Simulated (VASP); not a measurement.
# Zr3Cd (Pm-3m) in VASP: notebook, part 2 of 2

VASP 6.6.1. Earlier steps stand in the parts before.

**3. Single point, r2SCAN (21.39 Å³/atom)**

This run uses another cell than the first one, of 21.39 Å³/atom.

POSCAR reads:

```
Zr3Cd
1.0
    4.4066015050      0.0000000000      0.0000000000
    0.0000000000      4.4066015050      0.0000000000
    0.0000000000      0.0000000000      4.4066015050
Zr Cd
3 1
Direct
    0.0000000000      0.5000000000      0.5000000000
    0.5000000000      0.0000000000      0.5000000000
    0.5000000000      0.5000000000      0.0000000000
    0.0000000000      0.0000000000      0.0000000000
```

INCAR.step1 reads:

```
  ALGO = Normal
  EDIFF = 1E-4
  ENCUT = 520
  GGA = PE
  ISMEAR = 0
  LASPH = True
  LCHARG = False
  LREAL = False
  LWAVE = True
  NBANDS = 32
  NELM = 60
  PREC = Accurate
  SIGMA = 0.1
```

INCAR.step2 reads:

```
  ALGO = Normal
  EDIFF = 1E-6
  ENCUT = 520
  ISIF = 2
  ISMEAR = 0
  ISTART = 1
  LASPH = True
  LCHARG = False
  LMIXTAU = True
  LREAL = False
  LWAVE = False
  METAGGA = R2SCAN
  NBANDS = 32
  NELM = 60
  PREC = Accurate
  SIGMA = 0.1
```

KPOINTS reads:

```
k-points
0
Gamma
  10 10 10
```

Potentials or basis: VASP PAW PBE potentials, release 64 (Zr_sv, Cd).

Command:

```
cat potpaw_PBE.64/Zr_sv/POTCAR potpaw_PBE.64/Cd/POTCAR > POTCAR
cp INCAR.step1 INCAR
mpirun -np 1 vasp_std > vasp.out
cp INCAR.step2 INCAR
mpirun -np 1 vasp_std > vasp.out
```

OUTCAR:

```text
EDIFF = 1E-6
   ENCUT = 520
   ISIF = 2
   ISMEAR = 0
   ISTART = 1
   LASPH = True
   LREAL = False
   METAGGA = R2SCAN
   NELM = 60
   PREC = Accurate

 ion  position               nearest neighbor table
   1  0.000  0.500  0.500-   2 3.12   3 3.12   4 3.12   3 3.12   4 3.12   2 3.12   4 3.12   4 3.12
                             2 3.12   3 3.12   3 3.12   2 3.12
   2  0.500  0.000  0.500-   1 3.12   3 3.12   4 3.12   3 3.12   4 3.12   1 3.12   3 3.12   3 3.12
                             1 3.12   4 3.12   4 3.12   1 3.12
   3  0.500  0.500  0.000-   1 3.12   2 3.12   4 3.12   1 3.12   2 3.12   2 3.12   4 3.12   2 3.12
                             1 3.12   4 3.12   1 3.12   4 3.12
   4  0.000  0.000  0.000-   1 3.12   2 3.12   3 3.12   1 3.12   2 3.12   1 3.12   3 3.12   1 3.12
                             2 3.12   3 3.12   2 3.12   3 3.12

  LATTYP: Found a simple cubic cell.
 ALAT       =     4.4066015050

  Lattice vectors:

 A1 = (   4.4066015050,   0.0000000000,   0.0000000000)
 A2 = (   0.0000000000,   4.4066015050,   0.0000000000)
 A3 = (   0.0000000000,   0.0000000000,   4.4066015050)

Analysis of symmetry for initial positions (statically):
=====================================================================
 Subroutine PRICEL returns:
 Original cell was already a primitive cell.

 Routine SETGRP: Setting up the symmetry group for a
 simple cubic supercell.

 Subroutine GETGRP returns: Found 48 space group operations
 (whereof 48 operations were pure point group operations)
 out of a pool of 48 trial point group operations.

The static configuration has the point symmetry O_h .

Analysis of symmetry for dynamics (positions and initial velocities):
=====================================================================
 Subroutine PRICEL returns:
 Original cell was already a primitive cell.

 Routine SETGRP: Setting up the symmetry group for a
 simple cubic supercell.
[... 126 lines left out ...]
   IALGO  =     38    algorithm
   IMIX   =      4    mixing-type and parameters
     AMIX     =   0.40;   BMIX     =  1.00
     AMIX_MAG =   1.60;   BMIX_MAG =  1.00
  volume/ion in A,a.u.               =      21.39       144.36
  Fermi-wavevector in a.u.,A,eV,Ry     =   1.350159  2.551430 24.802446  1.822928
  Thomas-Fermi vector in A             =   2.477686
   LORBIT       =      0    0 simple, 1 ext, 2 COOP (PROOUT), +10 PAW based schemes
   METAGGA = R2SCAN    functional components
   LHFCALC =     F    Hartree Fock is set to
   AEXX    =    0.0000 exact exchange contribution
   IVDW    =     0    specifies the selected vdW correction
   LEPSILON=     F    determine dielectric tensor
   LRPA    =     F    only Hartree local field effects (RPA)
 non-spin polarized calculation
 Gauss-broadening in eV      SIGMA  =   0.10
  energy-cutoff  :      520.00
  volume of cell :       85.57
 maximum number of plane-waves:      2325
 NGX is ok and might be reduce to    36
   NGX = 17   NGY = 17   NGZ = 17

 number of electron      47.9999999 magnetization

 Free energy of the ion-electron system (eV)
  ---------------------------------------------------
  ext. energy  EPLUGINS =         0.00000000
  ---------------------------------------------------
  free energy    TOTEN  =       -88.67473904 eV

  energy without entropy =      -88.66053252  energy(sigma->0) =      -88.66763578

 E-fermi :   7.8890     XC(G=0): -12.3377

 val. band max:        7.8714693512   @ k =   0.5000   0.5000   0.5000
 cond. band min:       7.9202507314   @ k =   0.5000   0.3000   0.2000
 fundamental gap:      0.0487813803
 Fermi energy:         7.8889835825

 k-point     1 :       0.0000    0.0000    0.0000
  band No.  band energies     occupation
      1     -42.3711      2.00000
      2     -42.1593      2.00000
      3     -42.1593      2.00000
      4     -20.0776      2.00000
      5     -20.0776      2.00000
      6     -20.0776      2.00000
[... 829 lines left out ...]
     31      11.8817      0.00000
     32      12.0603      0.00000

 [... further k-points ...]

------------------------ aborting loop because EDIFF is reached ----------------------------------------

  FORCE on cell =-STRESS in cart. coord.  units (eV):
  Direction    XX          YY          ZZ          XY          YZ          ZX
  --------------------------------------------------------------------------------------
  -------------------------------------------------------------------------------------
  Total        1.7497078      1.7497078      1.7497078      0.0000000     -0.0000000      0.0000000
  in kB       32.7615746     32.7615746     32.7615746      0.0000000     -0.0000000      0.0000000
  external PRESSURE =      32.7615746 kB  Pullay stress =       0.0000000 kB

 VOLUME and BASIS-vectors are now :
 -----------------------------------------------------------------------------
  energy-cutoff  :      520.00
  volume of cell :       85.57
      direct lattice vectors                 reciprocal lattice vectors
     4.406601505  0.000000000  0.000000000     0.226932251  0.000000000  0.000000000
     0.000000000  4.406601505  0.000000000     0.000000000  0.226932251  0.000000000
     0.000000000  0.000000000  4.406601505     0.000000000  0.000000000  0.226932251

 POSITION                                       TOTAL-FORCE (eV/Angst)
 -----------------------------------------------------------------------------------
      0.00000      2.20330      2.20330         0.000000      0.000000      0.000000
      2.20330      0.00000      2.20330         0.000000      0.000000      0.000000
      2.20330      2.20330      0.00000         0.000000      0.000000      0.000000
      0.00000      0.00000      0.00000         0.000000      0.000000      0.000000
 -----------------------------------------------------------------------------------
    total drift:                                0.000000      0.000000      0.000000

  FREE ENERGIE OF THE ION-ELECTRON SYSTEM (eV)
  ---------------------------------------------------
  free  energy   TOTEN  =       -88.6747390401 eV

  energy  without entropy=      -88.6605325159  energy(sigma->0) =      -88.66763578
```

OUTCAR.step1:

```text
EDIFF = 1E-4
   ENCUT = 520
   GGA = PE
   ISMEAR = 0
[... 1073 lines left out ...]
      0.00000      2.20330      2.20330         0.000000      0.000000      0.000000
      2.20330      0.00000      2.20330         0.000000      0.000000      0.000000
      2.20330      2.20330      0.00000         0.000000      0.000000      0.000000
      0.00000      0.00000      0.00000         0.000000      0.000000      0.000000
 -----------------------------------------------------------------------------------
    total drift:                                0.000000      0.000000      0.000000

  FREE ENERGIE OF THE ION-ELECTRON SYSTEM (eV)
  ---------------------------------------------------
  free  energy   TOTEN  =       -26.5952936911 eV

  energy  without entropy=      -26.5772964315  energy(sigma->0) =      -26.58629506
```

Run time: 5.2 min. Hardware: 1 thread of AMD EPYC 9R45 (Zen 5), shared host; peak memory 0.27 GiB.

Results:

| Item | Value |
| --- | --- |
| Free energy | -88.6747 eV |
| Pressure | 3.3 GPa |
| Band gap on the k mesh | zero (bands 24 and 25 overlap by 0.69 eV) |

Caveat: the cell stands under pressure; the PAW data sets were made with another functional, which shifts forces and pressure a little.

**4. Single point, r2SCAN (22.72 Å³/atom)**

This run uses another cell than the first one, of 22.72 Å³/atom.

POSCAR reads:

```
Zr3Cd
1.0
    4.4956477488      0.0000000000      0.0000000000
    0.0000000000      4.4956477488      0.0000000000
    0.0000000000      0.0000000000      4.4956477488
Zr Cd
3 1
Direct
    0.0000000000      0.5000000000      0.5000000000
    0.5000000000      0.0000000000      0.5000000000
    0.5000000000      0.5000000000      0.0000000000
    0.0000000000      0.0000000000      0.0000000000
```

INCAR.step1 reads:

```
SYSTEM = Zr3Cd
  PREC = Accurate
  ENCUT = 520
  ISMEAR = 0
  SIGMA = 0.1
  LREAL = .False.
  LASPH = .True.
  NELM = 60
  NBANDS = 32
  GGA = PE
  ALGO = Normal
  EDIFF = 1E-4
  LWAVE = .True.
  LCHARG = .False.
```

INCAR.step2 reads:

```
SYSTEM = Zr3Cd
  PREC = Accurate
  ENCUT = 520
  EDIFF = 1E-7
  ISMEAR = 0
  SIGMA = 0.1
  LREAL = .False.
  LASPH = .True.
  NELM = 60
  ALGO = Normal
  ISIF = 2
  LWAVE = .False.
  LCHARG = .True.
  METAGGA = R2SCAN
  LMIXTAU = .True.
  LELF = .True.
  LVHAR = .True.
  NBANDS = 32
  ISTART = 1
```

KPOINTS reads:

```
Automatic mesh
0
Gamma
  10 10 10
  0 0 0
```

Command:

```
cat potpaw_PBE.64/Zr_sv/POTCAR potpaw_PBE.64/Cd/POTCAR > POTCAR
cp INCAR.step1 INCAR
mpirun -np 1 vasp_std > vasp.out
cp INCAR.step2 INCAR
mpirun -np 1 vasp_std > vasp.out
```

It took 6.5 min on 1 thread of AMD EPYC 9R45 (Zen 5), shared host; peak memory 0.28 GiB.

Results (log left out):

```
Free energy            : -88.6826 eV
Pressure               : -2.5 GPa
Band gap on the k mesh : zero (bands 24 and 25 overlap by 0.60 eV)
```

Levels at points of the mesh, in eV from the Fermi level:
```csv
k point,band 21,band 22,band 23,band 24,band 25,band 26,band 27,band 28
"(0.00, 0.00, 0.00)",-1.13,-1.13,-1.06,-1.06,1.92,1.92,1.92,2.94
"(0.50, 0.00, 0.00)",-0.94,-0.94,-0.87,0.43,0.88,0.88,1.46,2.06
"(0.50, 0.50, 0.00)",-1.21,-1.17,-0.31,-0.16,-0.16,1.10,1.10,2.37
"(0.50, 0.50, 0.50)",-1.88,-0.11,-0.11,-0.11,1.05,1.05,1.05,1.28
```

Caveat: the PAW data sets were made with another functional, which shifts forces and pressure a little.

**5. Single point, r2SCAN (23.38 Å³/atom)**

This run uses another cell than the first one, of 23.38 Å³/atom.

POSCAR reads:

```
Zr3Cd
1.0
    4.5388777829      0.0000000000      0.0000000000
    0.0000000000      4.5388777829      0.0000000000
    0.0000000000      0.0000000000      4.5388777829
Zr Cd
3 1
Direct
    0.0000000000      0.5000000000      0.5000000000
    0.5000000000      0.0000000000      0.5000000000
    0.5000000000      0.5000000000      0.0000000000
    0.0000000000      0.0000000000      0.0000000000
```

INCAR.step1 reads:

```
SYSTEM = Zr3Cd
ALGO = Normal ; EDIFF = 1E-4
ENCUT = 520 ; GGA = PE
ISMEAR = 0 ; LASPH = .TRUE.
LCHARG = .FALSE. ; LREAL = .FALSE.
LWAVE = .TRUE. ; NBANDS = 32
NELM = 60 ; PREC = Accurate
SIGMA = 0.1
```

INCAR.step2 reads:

```
SYSTEM = Zr3Cd
ALGO = Normal ; EDIFF = 1E-6
ENCUT = 520 ; ISIF = 2
ISMEAR = 0 ; ISTART = 1
LASPH = .TRUE. ; LCHARG = .FALSE.
LMIXTAU = .TRUE. ; LREAL = .FALSE.
LWAVE = .FALSE. ; METAGGA = R2SCAN
NBANDS = 32 ; NELM = 60
PREC = Accurate ; SIGMA = 0.1
```

KPOINTS reads:

```
k-points
0
G
  10 10 10
  0 0 0
```

Command:

```
cat potpaw_PBE.64/Zr_sv/POTCAR potpaw_PBE.64/Cd/POTCAR > POTCAR
cp INCAR.step1 INCAR
mpirun -np 1 vasp_std > vasp.out
cp INCAR.step2 INCAR
mpirun -np 1 vasp_std > vasp.out
```

It took 4.2 min on 1 thread of AMD EPYC 9R45 (Zen 5), shared host; peak memory 0.28 GiB.

The run converged. Its results:

```yaml
Free_energy: -88.6210 eV
Pressure: -4.9 GPa
Band_gap_on_the_k_mesh: zero (bands 24 and 25 overlap by 0.58 eV)
```

Levels at points of the mesh, in eV from the Fermi level:
```tsv
k point	band 22	band 23	band 24	band 25	band 26	band 27
(0.00, 0.00, 0.00)	-1.09	-1.03	-1.03	1.83	1.83	1.83
(0.50, 0.00, 0.00)	-0.91	-0.82	0.41	0.84	0.84	1.43
(0.50, 0.50, 0.00)	-1.15	-0.31	-0.13	-0.13	1.06	1.06
(0.50, 0.50, 0.50)	-0.15	-0.15	-0.15	1.03	1.03	1.03
```

Caveat: the cell stands under tension; the PAW data sets were made with another functional, which shifts forces and pressure a little.

**6. Overview**

```tsv
cell	gap on the mesh (eV)	pressure (GPa)
a = 4.361 Å, 4 atoms	none	6.9
a = 4.407 Å, 4 atoms	none	3.3
a = 4.496 Å, 4 atoms	none	-2.5
a = 4.539 Å, 4 atoms	none	-4.9
```

Alike in all rows: task single point; level r2SCAN; potentials or basis VASP PAW PBE potentials, release 64 (Zr_sv, Cd); no spin polarisation; k mesh 10 × 10 × 10; cutoff (eV) 520; smearing gaussian 0.1 eV.

Caveats: the PAW data sets were made with another functional, which shifts forces and pressure a little; the cell stands under pressure (at least some runs); the cell stands under tension (at least some runs).

Total energies depend on the potentials used, so only differences within one code and one set of settings carry meaning.

The gap in the log of VASP goes by the Fermi energy; the results here count the filled bands.